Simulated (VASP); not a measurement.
# MgS (P6_3mc) in VASP: further runs, part 2 of 2

VASP 6.6.1. Earlier steps stand in the parts before.

### 3 Relaxation of the atoms, LDA (strain xx of -0.005, ions relaxed)

INCAR

```
PREC = Accurate ; ENCUT = 520
EDIFF = 1E-6 ; ISMEAR = 0
SIGMA = 0.01 ; LREAL = False
LASPH = True ; NELM = 60
ALGO = Normal ; ISIF = 2
LWAVE = False ; LCHARG = False
GGA = CA ; IBRION = 2
NSW = 50 ; EDIFFG = -0.002
```

KPOINTS

```
regular mesh
0
Gamma
  6 6 4
```

POSCAR

```
MgS
1.0
    3.9641442466      0.0000000000      0.0000000000
   -1.9820721233      3.4503011275      0.0000000000
    0.0000000000      0.0000000000      6.3562908600
Mg S
2 2
Direct
    0.6666666667      0.3333333333      0.4965391840
    0.3333333333      0.6666666667      0.9965391840
    0.3333333333      0.6666666667      0.3784598155
    0.6666666667      0.3333333333      0.8784598155
```

Potentials or basis: VASP PAW LDA potentials, release 64 (Mg, S).

The run is started by

```bash
$ cat potpaw_LDA.64/Mg/POTCAR potpaw_LDA.64/S/POTCAR > POTCAR
$ mpirun -np 1 vasp_std > vasp.out
```

OUTCAR:

```text
PREC = Accurate
   ENCUT = 520
   EDIFF = 1E-6
   ISMEAR = 0
   LREAL = False
   LASPH = True
   NELM = 60
   ISIF = 2
   GGA = CA
   IBRION = 2
   NSW = 50
   EDIFFG = -0.002

 ion  position               nearest neighbor table
   1  0.667  0.333  0.497-   3 2.41   3 2.41   3 2.42   4 2.43
   2  0.333  0.667  0.997-   4 2.41   4 2.41   4 2.42   3 2.43
   3  0.333  0.667  0.378-   1 2.41   1 2.41   1 2.42   2 2.43
   4  0.667  0.333  0.878-   2 2.41   2 2.41   2 2.42   1 2.43

  LATTYP: Found a base centered orthorhombic cell.
 ALAT       =     3.9641442466
 B/A-ratio  =     1.7407545805
 C/A-ratio  =     1.6034459052

  Lattice vectors:

 A1 = (   1.9820721233,  -3.4503011275,   0.0000000000)
 A2 = (   1.9820721233,   3.4503011275,   0.0000000000)
 A3 = (   0.0000000000,   0.0000000000,   6.3562908600)

Analysis of symmetry for initial positions (statically):
=====================================================================
 Subroutine PRICEL returns:
 Original cell was already a primitive cell.

 Routine SETGRP: Setting up the symmetry group for a
 base centered orthorhombic supercell.

 Subroutine GETGRP returns: Found  4 space group operations
 (whereof  2 operations were pure point group operations)
 out of a pool of  8 trial point group operations.

The static configuration has the point symmetry C_1h.
 The point group associated with its full space group is C_2v.

Analysis of symmetry for dynamics (positions and initial velocities):
=====================================================================
 Subroutine PRICEL returns:
 Original cell was already a primitive cell.

 Routine SETGRP: Setting up the symmetry group for a
 base centered orthorhombic supercell.

 Subroutine GETGRP returns: Found  4 space group operations
 (whereof  2 operations were pure point group operations)
 out of a pool of  8 trial point group operations.

The dynamic configuration has the point symmetry C_1h.
 The point group associated with its full space group is C_2v.

 Subroutine INISYM returns: Found  4 space group operations
 (whereof  2 operations are pure point group operations),
 and found     1 'primitive' translations

----------------------------------------------------------------------------------------

                                     Primitive cell

  volume of cell :      86.9381

  direct lattice vectors                    reciprocal lattice vectors
     3.964144247  0.000000000  0.000000000     0.252261254  0.144914888  0.000000000
    -1.982072123  3.450301127  0.000000000     0.000000000  0.289829775  0.000000000
     0.000000000  0.000000000  6.356290860     0.000000000  0.000000000  0.157324456

  length of vectors
     3.964144247  3.979093838  6.356290860     0.290922782  0.289829775  0.157324456

  position of ions in fractional coordinates (direct lattice)
     0.666666667  0.333333333  0.496539184
     0.333333333  0.666666667  0.996539184
     0.333333333  0.666666667  0.378459816
     0.666666667  0.333333333  0.878459816

  ion indices of the primitive-cell ions
   primitive index   ion index
                 1           1
[... 61 lines left out ...]
   dimension x,y,z NGXF=    60 NGYF=   60 NGZF=   96
   ions per type =               2   2
   NGX,Y,Z   is equivalent  to a cutoff of  12.58, 12.53, 12.55 a.u.
   NGXF,Y,Z  is equivalent  to a cutoff of  25.16, 25.07, 25.11 a.u.
 SYSTEM =  unknown system
   PREC   = accura    normal or accurate (medium, high low for compatibility)
   ISTART =      0    job   : 0-new  1-cont  2-samecut
   ICHARG =      2    charge: 1-file 2-atom 10-const
   ISPIN  =      1    spin polarized calculation?
   LNONCOLLINEAR =      F non collinear calculations
   LSORBIT =      F    spin-orbit coupling
   LASPH  =      T    aspherical Exc in radial PAW
   ENCUT  =  520.0 eV  38.22 Ry    6.18 a.u.   7.37  7.40 11.82*2*pi/ulx,y,z
   NELM   =     60;   NELMIN=  2; NELMDL= -5     # of ELM steps
   EDIFF  = 0.1E-05   stopping-criterion for ELM
   LREAL  =      F    real-space projection
   EDIFFG = -.2E-02   stopping-criterion for IOM
   NSW    =     50    number of steps for IOM
   IBRION =      2    ionic relax: 0-MD 1-quasi-New 2-CG
   NFREE  =      1    steps in history (QN), initial steepest desc. (CG)
   ISIF   =      2    stress and relaxation
   ISYM   =      2    0-nonsym 1-usesym 2-fastsym
   POTIM  = 0.5000    time-step for ionic-motion
   TEBEG  =    0.0;   TEEND  =   0.0 temperature during run
   PSTRESS=    0.0 pullay stress
   NELECT =      16.0000    total number of electrons
   NUPDOWN=      -1.0000    fix difference up-down
   EMIN   =  10.00;   EMAX   =-10.00  energy-range for DOS
   EFERMI =   0.00;   METHOD = LEGACY
   ISMEAR =     0;   SIGMA  =   0.01  broadening in eV -4-tet -1-fermi 0-gaus
   EFERMI_NEDOS =   21; number of points for ismear=-14 and -15
   IALGO  =     38    algorithm
   IMIX   =      4    mixing-type and parameters
     AMIX     =   0.40;   BMIX     =  1.00
     AMIX_MAG =   1.60;   BMIX_MAG =  1.00
  volume/ion in A,a.u.               =      21.73       146.67
  Fermi-wavevector in a.u.,A,eV,Ry     =   0.931204  1.759720 11.798164  0.867141
  Thomas-Fermi vector in A             =   2.057673
   LORBIT       =      0    0 simple, 1 ext, 2 COOP (PROOUT), +10 PAW based schemes
   GGA     = CA    functional components
   LHFCALC =     F    Hartree Fock is set to
   AEXX    =    0.0000 exact exchange contribution
   IVDW    =     0    specifies the selected vdW correction
   LEPSILON=     F    determine dielectric tensor
   LRPA    =     F    only Hartree local field effects (RPA)
 conjugate gradient relaxation of ions
 non-spin polarized calculation
 Gauss-broadening in eV      SIGMA  =   0.01
  energy-cutoff  :      520.00
  volume of cell :       86.94
 maximum number of plane-waves:      2380
 NGX is ok and might be reduce to    30
   NGX = 15   NGY = 15   NGZ = 23

--------------------------------------- Ionic step        1  -------------------------------------------

 number of electron      16.0000001 magnetization

 Free energy of the ion-electron system (eV)
  ---------------------------------------------------
  ext. energy  EPLUGINS =         0.00000000
  ---------------------------------------------------
  free energy    TOTEN  =       -18.82231840 eV

  energy without entropy =      -18.82231840  energy(sigma->0) =      -18.82231840

------------------------ aborting loop because EDIFF is reached ----------------------------------------

  FORCE on cell =-STRESS in cart. coord.  units (eV):
  Direction    XX          YY          ZZ          XY          YZ          ZX
  --------------------------------------------------------------------------------------
  -------------------------------------------------------------------------------------
  Total        0.1980263     -0.0357305     -0.0608944      0.0000000      0.0000000      0.0000000
  in kB        3.6494154     -0.6584748     -1.1222184      0.0000000      0.0000000      0.0000000
  external PRESSURE =       0.6229074 kB  Pullay stress =       0.0000000 kB
[... 139 lines left out ...]
--------------------------------------- Ionic step        5  -------------------------------------------

 number of electron      16.0000001 magnetization

 Free energy of the ion-electron system (eV)
  ---------------------------------------------------
  ext. energy  EPLUGINS =         0.00000000
  ---------------------------------------------------
  free energy    TOTEN  =       -18.82257358 eV

  energy without entropy =      -18.82257358  energy(sigma->0) =      -18.82257358

 E-fermi :   1.3265     XC(G=0):  -8.9183

 val. band max:        1.2803617090   @ k =   0.0000   0.0000   0.0000
 cond. band min:       4.6768146568   @ k =   0.0000   0.0000   0.0000
 fundamental gap:      3.3964529478
 Fermi energy:         1.3264675660

 k-point     1 :       0.0000    0.0000    0.0000
  band No.  band energies     occupation
      1     -10.2259      2.00000
      2      -9.4093      2.00000
      3      -2.1647      2.00000
      4       0.6938      2.00000
      5       0.7235      2.00000
      6       1.1383      2.00000
      7       1.1610      2.00000
      8       1.2804      2.00000
      9       4.6768      0.00000
     10       5.8925      0.00000
     11       8.6612      0.00000
     12       8.7160      0.00000
[... 331 lines left out ...]
 k-point    24 :       0.1667    0.3333    0.2500
  band No.  band energies     occupation
      1      -9.4460      2.00000
      2      -9.2372      2.00000
      3      -1.8027      2.00000
      4      -1.4945      2.00000
      5      -0.5359      2.00000
      6      -0.0874      2.00000
      7       0.1849      2.00000
      8       0.6739      2.00000
      9       6.1834      0.00000
     10       7.0020      0.00000
     11       7.5796      0.00000
     12       8.2857      0.00000

 [... further k-points ...]
[... 5 lines left out ...]
  --------------------------------------------------------------------------------------
  -------------------------------------------------------------------------------------
  Total        0.1011061     -0.0017298      0.0026907      0.0000000      0.0000000      0.0000000
  in kB        1.8632789     -0.0318785      0.0495868      0.0000000      0.0000000      0.0000000
  external PRESSURE =       0.6269957 kB  Pullay stress =       0.0000000 kB
[... 19 lines left out ...]
  FREE ENERGIE OF THE ION-ELECTRON SYSTEM (eV)
  ---------------------------------------------------
  free  energy   TOTEN  =       -18.8225735773 eV

  energy  without entropy=      -18.8225735773  energy(sigma->0) =      -18.82257358

 reached required accuracy - stopping structural energy minimisation
```

OSZICAR:

```text
N       E                     dE             d eps       ncg     rms          rms(c)
DAV:   1     0.655041904084E+02    0.65504E+02   -0.62586E+03   936   0.109E+03
DAV:   2    -0.141115422006E+02   -0.79616E+02   -0.74317E+02  1444   0.165E+02
DAV:   3    -0.198394379108E+02   -0.57279E+01   -0.56979E+01  1208   0.499E+01
[... 24 lines left out ...]
DAV:   1    -0.188225727284E+02    0.86837E-06   -0.11303E-05   988   0.212E-02    0.290E-03
DAV:   2    -0.188225726169E+02    0.11154E-06   -0.65685E-07   516   0.734E-03
   4 F= -.18822573E+02 E0= -.18822573E+02  d E =-.254215E-03
       N       E                     dE             d eps       ncg     rms          rms(c)
DAV:   1    -0.188225734742E+02   -0.74582E-06   -0.22432E-05   956   0.311E-02    0.368E-03
DAV:   2    -0.188225735773E+02   -0.10302E-06   -0.13013E-06   532   0.932E-03
   5 F= -.18822574E+02 E0= -.18822574E+02  d E =-.960386E-06
```

CONTCAR:

```text
MgS
   1.00000000000000
     3.9641442466000001    0.0000000000000000    0.0000000000000000
    -1.9820721233000000    3.4503011275000000    0.0000000000000000
     0.0000000000000000    0.0000000000000000    6.3562908599999997
  Mg              S
     2     2
Direct
     0.6663396131326658    0.3326792261653225    0.4968381451431111
     0.3336603868673342    0.6673207738346774    0.9968381451431110
     0.3337402321863618    0.6674804644727326    0.3781608543568896
     0.6662597678136382    0.3325195355272674    0.8781608543568897

  0.00000000E+00  0.00000000E+00  0.00000000E+00
  0.00000000E+00  0.00000000E+00  0.00000000E+00
  0.00000000E+00  0.00000000E+00  0.00000000E+00
  0.00000000E+00  0.00000000E+00  0.00000000E+00
```

Run time: 35 s. Hardware: 1 thread of Intel Xeon 6975P-C (Granite Rapids), shared host; peak memory 0.19 GiB.

Results:

```
Free energy               : -18.8226 eV
Energy gained by relaxing : 0.1 meV/atom
Ionic steps               : 5
Pressure after relaxing   : 0.1 GPa
Band gap on the k mesh    : 3.40 eV, direct
```

Stress tensor (GPa, compression positive):
```
0.19 0.00 0.00
0.00 0.00 0.00
0.00 0.00 0.00
```

The path:
| step | energy change (eV) | largest force (eV/Å) | pressure (GPa) |
| --- | --- | --- | --- |
| 1 | 0.0000 | 0.0410 | 0.06 |
| 2 | -0.0002 | 0.0178 | 0.06 |
| 3 | -0.0003 | 0.0031 | 0.06 |
| 4 | -0.0003 | 0.0028 | 0.06 |
| 5 | -0.0003 | 0.0019 | 0.06 |

Final structure:
```cif
data_structure
_symmetry_space_group_name_H-M 'P 1'
_symmetry_Int_Tables_number 1
_cell_length_a 3.9641
_cell_length_b 3.9791
_cell_length_c 6.3563
_cell_angle_alpha 90.000
_cell_angle_beta 90.000
_cell_angle_gamma 119.876
_cell_volume 86.94
loop_
_atom_site_label
_atom_site_type_symbol
_atom_site_fract_x
_atom_site_fract_y
_atom_site_fract_z
_atom_site_occupancy
Mg1 Mg 0.66634 0.33268 0.49684 1
Mg2 Mg 0.33366 0.66732 0.99684 1
S1 S 0.33374 0.66748 0.37816 1
S2 S 0.66626 0.33252 0.87816 1
```

Levels at points of the mesh, in eV from the valence-band top:
```csv
k point,band 6,band 7,band 8,band 9,band 10,band 11
"(0.00, 0.00, 0.00)",-0.14,-0.12,0.00,3.40,4.61,7.38
"(0.50, 0.00, 0.00)",-1.31,-1.01,-0.48,4.52,5.02,5.73
"(0.00, 0.50, 0.00)",-1.27,-1.02,-0.45,4.56,5.04,5.76
"(0.00, 0.00, 0.50)",-0.37,-0.35,-0.35,4.88,4.88,7.53
"(0.50, 0.00, 0.50)",-0.93,-0.86,-0.86,4.46,4.46,6.17
"(0.00, 0.50, 0.50)",-0.90,-0.86,-0.86,4.47,4.47,6.18
```
